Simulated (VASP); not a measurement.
# GeRh2 (P1) in VASP: a series of runs, part 2 of 2

VASP 6.6.1. Earlier steps stand in the parts before.

### Step 4. Single point, PBE

The input, INCAR:

```
SYSTEM = GeRh2
PREC = Accurate
ENCUT = 520
EDIFF = 1E-6
ISMEAR = 1
SIGMA = 0.15
LREAL = .False.
LASPH = .True.
NELM = 80
ALGO = Fast
ISIF = 2
LWAVE = .False.
LCHARG = .False.
GGA = PE
NBANDS = 100
```

The input, KPOINTS:

```
Automatic mesh
0
Gamma
  2 3 4
  0 0 0
```

The input, POSCAR:

```
GeRh2
1.0
    7.6068530000      0.0000000000      0.0000000000
    0.0000000000      5.4664830000      0.0000000000
    0.0000000000      0.0000000000      4.0194730000
Ge Rh
4 8
Direct
    0.6010041209      0.7347770038      0.2672646389
    0.3930359900      0.2847584087      0.7548830406
    0.0840414558      0.7683541685      0.7275829443
    0.8955598327      0.2163140359      0.2549068000
    0.2039491232      0.0150087360      0.2384071245
    0.7984497663      0.9998986551      0.7301427326
    0.6991495695      0.4738011625      0.7432048928
    0.2993304853      0.5107924053      0.2608667853
    0.5938287489      0.1716520476      0.2502992308
    0.4278522275      0.8433978483      0.7882428866
    0.0826038048      0.3416560520      0.7527043968
    0.9134400257      0.6408262863      0.2328588847
```

Potentials or basis: VASP PAW PBE potentials, release 64 (Ge_d, Rh_pv).

On the command line:

```bash
$ cat potpaw_PBE.64/Ge_d/POTCAR potpaw_PBE.64/Rh_pv/POTCAR > POTCAR
$ mpirun -np 1 vasp_std > vasp.out
```

OUTCAR:

```text
SYSTEM = GeRh2
   PREC = Accurate
   ENCUT = 520
   EDIFF = 1E-6
   ISMEAR = 1
   LREAL = .False.
   LASPH = .True.
   NELM = 80
   ISIF = 2
   GGA = PE

 ion  position               nearest neighbor table
   1  0.601  0.735  0.267-   9 2.39  10 2.41  12 2.44   7 2.50  10 2.54   8 2.60   7 2.65   6 2.80
                             6 3.00   9 3.08
   2  0.393  0.285  0.755-  11 2.38  10 2.43   8 2.44   8 2.48   7 2.55   9 2.58   9 2.61   5 2.83
                             5 2.92  10 3.07
   3  0.084  0.768  0.728-  11 2.33  12 2.47  12 2.51   6 2.51   5 2.55   5 2.62  10 2.66   8 2.86
                             8 3.04  11 3.14
   4  0.896  0.216  0.255-   9 2.31  12 2.33   6 2.37   6 2.53  11 2.55  11 2.56   5 2.59   7 2.84
                             7 2.91
   5  0.204  0.015  0.238-   3 2.55   4 2.59   3 2.62  10 2.66  11 2.80   8 2.81   2 2.83   8 2.85
                            11 2.88   2 2.92  10 2.94  12 3.01   9 3.09
   6  0.798  1.000  0.730-   4 2.37   3 2.51   4 2.53   9 2.65   7 2.70   9 2.77   1 2.80  11 2.86
                            12 2.93  12 2.95  10 2.96   7 2.97   1 3.00
   7  0.699  0.474  0.743-   1 2.50   2 2.55   1 2.65   6 2.70   9 2.70  12 2.71   9 2.74  12 2.77
                             4 2.84  10 2.89   4 2.91   6 2.97  11 3.01
   8  0.299  0.511  0.261-   2 2.44   2 2.48   1 2.60  11 2.74  11 2.78  10 2.81   5 2.81   5 2.85
                             3 2.86   9 2.91  10 2.96  12 3.02   3 3.04
   9  0.594  0.172  0.250-   4 2.31   1 2.39   2 2.58   2 2.61   6 2.65   7 2.70   7 2.74   6 2.77
                            10 2.87   8 2.91   1 3.08  10 3.08   5 3.09
  10  0.428  0.843  0.788-   1 2.41   2 2.43   1 2.54   5 2.66   3 2.66   8 2.81   9 2.87   7 2.89
                             5 2.94   6 2.96   8 2.96   2 3.07   9 3.08
  11  0.083  0.342  0.753-   3 2.33   2 2.38   4 2.55   4 2.56   8 2.74   8 2.78   5 2.80  12 2.84
                             6 2.86   5 2.88  12 2.95   7 3.01   3 3.14
  12  0.913  0.641  0.233-   4 2.33   1 2.44   3 2.47   3 2.51   7 2.71   7 2.77  11 2.84   6 2.93
                            11 2.95   6 2.95   5 3.01   8 3.02

  LATTYP: Found a simple orthorhombic cell.
 ALAT       =     4.0194730000
 B/A-ratio  =     1.3599999303
 C/A-ratio  =     1.8925000865

  Lattice vectors:

 A1 = (   0.0000000000,   0.0000000000,  -4.0194730000)
 A2 = (   0.0000000000,   5.4664830000,   0.0000000000)
 A3 = (   7.6068530000,   0.0000000000,   0.0000000000)

Analysis of symmetry for initial positions (statically):
=====================================================================
 Subroutine PRICEL returns:
 Original cell was already a primitive cell.

 Routine SETGRP: Setting up the symmetry group for a
 simple orthorhombic supercell.

 Subroutine GETGRP returns: Found  1 space group operations
 (whereof  1 operations were pure point group operations)
 out of a pool of  8 trial point group operations.

The static configuration has the point symmetry C_1 .

Analysis of symmetry for dynamics (positions and initial velocities):
=====================================================================
 Subroutine PRICEL returns:
 Original cell was already a primitive cell.

 Routine SETGRP: Setting up the symmetry group for a
 simple orthorhombic supercell.

 Subroutine GETGRP returns: Found  1 space group operations
 (whereof  1 operations were pure point group operations)
 out of a pool of  8 trial point group operations.

The dynamic configuration has the point symmetry C_1 .
[... 96 lines left out ...]
   NGX,Y,Z   is equivalent  to a cutoff of  13.11, 12.77, 12.41 a.u.
   NGXF,Y,Z  is equivalent  to a cutoff of  26.23, 25.55, 24.82 a.u.
 SYSTEM =  GeRh2
   PREC   = accura    normal or accurate (medium, high low for compatibility)
   ISTART =      0    job   : 0-new  1-cont  2-samecut
   ICHARG =      2    charge: 1-file 2-atom 10-const
   ISPIN  =      1    spin polarized calculation?
   LNONCOLLINEAR =      F non collinear calculations
   LSORBIT =      F    spin-orbit coupling
   LASPH  =      T    aspherical Exc in radial PAW
   ENCUT  =  520.0 eV  38.22 Ry    6.18 a.u.  14.14 10.16  7.47*2*pi/ulx,y,z
   NELM   =     80;   NELMIN=  2; NELMDL= -5     # of ELM steps
   EDIFF  = 0.1E-05   stopping-criterion for ELM
   LREAL  =      F    real-space projection
   EDIFFG = 0.1E-04   stopping-criterion for IOM
   NSW    =      0    number of steps for IOM
   IBRION =     -1    ionic relax: 0-MD 1-quasi-New 2-CG
   NFREE  =      0    steps in history (QN), initial steepest desc. (CG)
   ISIF   =      2    stress and relaxation
   ISYM   =      2    0-nonsym 1-usesym 2-fastsym
   POTIM  = 0.5000    time-step for ionic-motion
   TEBEG  =    0.0;   TEEND  =   0.0 temperature during run
   PSTRESS=    0.0 pullay stress
   NELECT =     176.0000    total number of electrons
   NUPDOWN=      -1.0000    fix difference up-down
   EMIN   =  10.00;   EMAX   =-10.00  energy-range for DOS
   EFERMI =   0.00;   METHOD = LEGACY
   ISMEAR =     1;   SIGMA  =   0.15  broadening in eV -4-tet -1-fermi 0-gaus
   EFERMI_NEDOS =   21; number of points for ismear=-14 and -15
   IALGO  =     68    algorithm
   IMIX   =      4    mixing-type and parameters
     AMIX     =   0.40;   BMIX     =  1.00
     AMIX_MAG =   1.60;   BMIX_MAG =  1.00
  volume/ion in A,a.u.               =      13.93        93.99
  Fermi-wavevector in a.u.,A,eV,Ry     =   1.665527  3.147390 37.742291  2.773980
  Thomas-Fermi vector in A             =   2.751882
   LORBIT       =      0    0 simple, 1 ext, 2 COOP (PROOUT), +10 PAW based schemes
   GGA     = PE    functional components
   LHFCALC =     F    Hartree Fock is set to
   AEXX    =    0.0000 exact exchange contribution
   IVDW    =     0    specifies the selected vdW correction
   LEPSILON=     F    determine dielectric tensor
   LRPA    =     F    only Hartree local field effects (RPA)
 non-spin polarized calculation
 RMM-DIIS sequential band-by-band and
 Methfessel and Paxton  Order N= 1 SIGMA  =   0.15
  energy-cutoff  :      520.00
  volume of cell :      167.14
 maximum number of plane-waves:      4540
 NGX is ok and might be reduce to    60
   NGX = 29   NGY = 21   NGZ = 15

 number of electron     176.0000005 magnetization

 Free energy of the ion-electron system (eV)
  ---------------------------------------------------
  ext. energy  EPLUGINS =         0.00000000
  ---------------------------------------------------
  free energy    TOTEN  =       -80.42774207 eV

  energy without entropy =      -80.43552546  energy(sigma->0) =      -80.43033654

 E-fermi :  10.9951     XC(G=0): -13.5373

 val. band max:       10.9591814370   @ k =   0.0000   0.0000   0.0000
 cond. band min:      11.0034380877   @ k =   0.5000   0.3333   0.0000
 fundamental gap:      0.0442566506
 Fermi energy:        10.9951361257

 k-point     1 :       0.0000    0.0000    0.0000
  band No.  band energies     occupation
      1     -35.5203      2.00000
      2     -35.4724      2.00000
      3     -35.4404      2.00000
      4     -35.4137      2.00000
      5     -35.4018      2.00000
      6     -35.3919      2.00000
[... 1431 lines left out ...]
     99      15.2185      0.00000
    100      15.3130      0.00000

------------------------ aborting loop because EDIFF is reached ----------------------------------------

  FORCE on cell =-STRESS in cart. coord.  units (eV):
  Direction    XX          YY          ZZ          XY          YZ          ZX
  --------------------------------------------------------------------------------------
  -------------------------------------------------------------------------------------
  Total        9.3884537     11.8873346     11.0253570     -0.4006568     -1.3718022      0.1640477
  in kB       89.9958559    113.9496325    105.6868858     -3.8406170    -13.1498242      1.5725287
  external PRESSURE =     103.2107914 kB  Pullay stress =       0.0000000 kB

 VOLUME and BASIS-vectors are now :
 -----------------------------------------------------------------------------
  energy-cutoff  :      520.00
  volume of cell :      167.14
      direct lattice vectors                 reciprocal lattice vectors
     7.606853000  0.000000000  0.000000000     0.131460408  0.000000000  0.000000000
     0.000000000  5.466483000  0.000000000     0.000000000  0.182932975  0.000000000
     0.000000000  0.000000000  4.019473000     0.000000000  0.000000000  0.248788834

 POSITION                                       TOTAL-FORCE (eV/Angst)
 -----------------------------------------------------------------------------------
      4.57175      4.01665      1.07426        -0.221917     -0.690817      0.195183
      2.98977      1.55663      3.03423         1.061800     -0.243630      0.032604
      0.63929      4.20020      2.92450         0.981401      1.326198      0.281889
      6.81239      1.18248      1.02459         1.935792     -0.415329     -0.744407
      1.55141      0.08205      0.95827        -0.378462      0.098078      0.659688
      6.07369      5.46593      2.93479        -0.142711     -1.953400      1.239883
      5.31833      2.59003      2.98729        -0.007477      0.575611      0.111324
      2.27696      2.79224      1.04855        -0.154583      0.958062     -0.128068
      4.51717      0.93833      1.00607        -2.734820      0.292471     -0.350008
      3.25461      4.61042      3.16832        -0.048032     -0.468126     -1.465850
      0.62836      1.86766      3.02547        -1.172798     -0.966342     -0.011208
      6.94840      3.50307      0.93597         0.881807      1.487224      0.178969
 -----------------------------------------------------------------------------------
    total drift:                                0.000982      0.000354      0.000069

  FREE ENERGIE OF THE ION-ELECTRON SYSTEM (eV)
  ---------------------------------------------------
  free  energy   TOTEN  =       -80.4277420746 eV

  energy  without entropy=      -80.4355254649  energy(sigma->0) =      -80.43033654
```

Run time: 10 min. Hardware: 1 thread of Intel Xeon Platinum 8259CL at 2.50GHz (Skylake/Cascade Lake), shared host; peak memory 0.35 GiB.

What came out:

- Free energy: -80.4277 eV
- Pressure: 10.3 GPa
- Largest force: 2.773 eV/Å
- Band gap on the k mesh: none (metal or under the smearing width)

Forces on the atoms (eV/Å):
```
Ge  -0.222 -0.691  0.195
Ge   1.062 -0.244  0.033
Ge   0.981  1.326  0.282
Ge   1.936 -0.415 -0.744
Rh  -0.378  0.098  0.660
Rh  -0.143 -1.953  1.240
Rh  -0.007  0.576  0.111
Rh  -0.155  0.958 -0.128
Rh  -2.735  0.292 -0.350
Rh  -0.048 -0.468 -1.466
Rh  -1.173 -0.966 -0.011
Rh   0.882  1.487  0.179
```

Levels at points of the mesh, in eV from the Fermi level:
```csv
k point,band 86,band 87,band 88,band 89,band 90,band 91
"(0.00, 0.00, 0.00)",-0.44,-0.34,-0.04,0.02,0.18,0.58
"(0.50, 0.00, 0.00)",-0.26,-0.05,0.08,0.09,0.14,0.88
"(0.00, 0.00, 0.50)",-0.82,-0.76,-0.72,-0.05,-0.05,0.10
"(0.50, 0.00, 0.50)",-0.88,-0.58,-0.50,0.14,0.21,0.75
```

Caveat: the k mesh is coarse (spacing up to 0.41 Å⁻¹), so the values aren't converged; forces of over 1 eV/Å show positions far from the minimum, so gaps and moduli don't describe the material at rest.
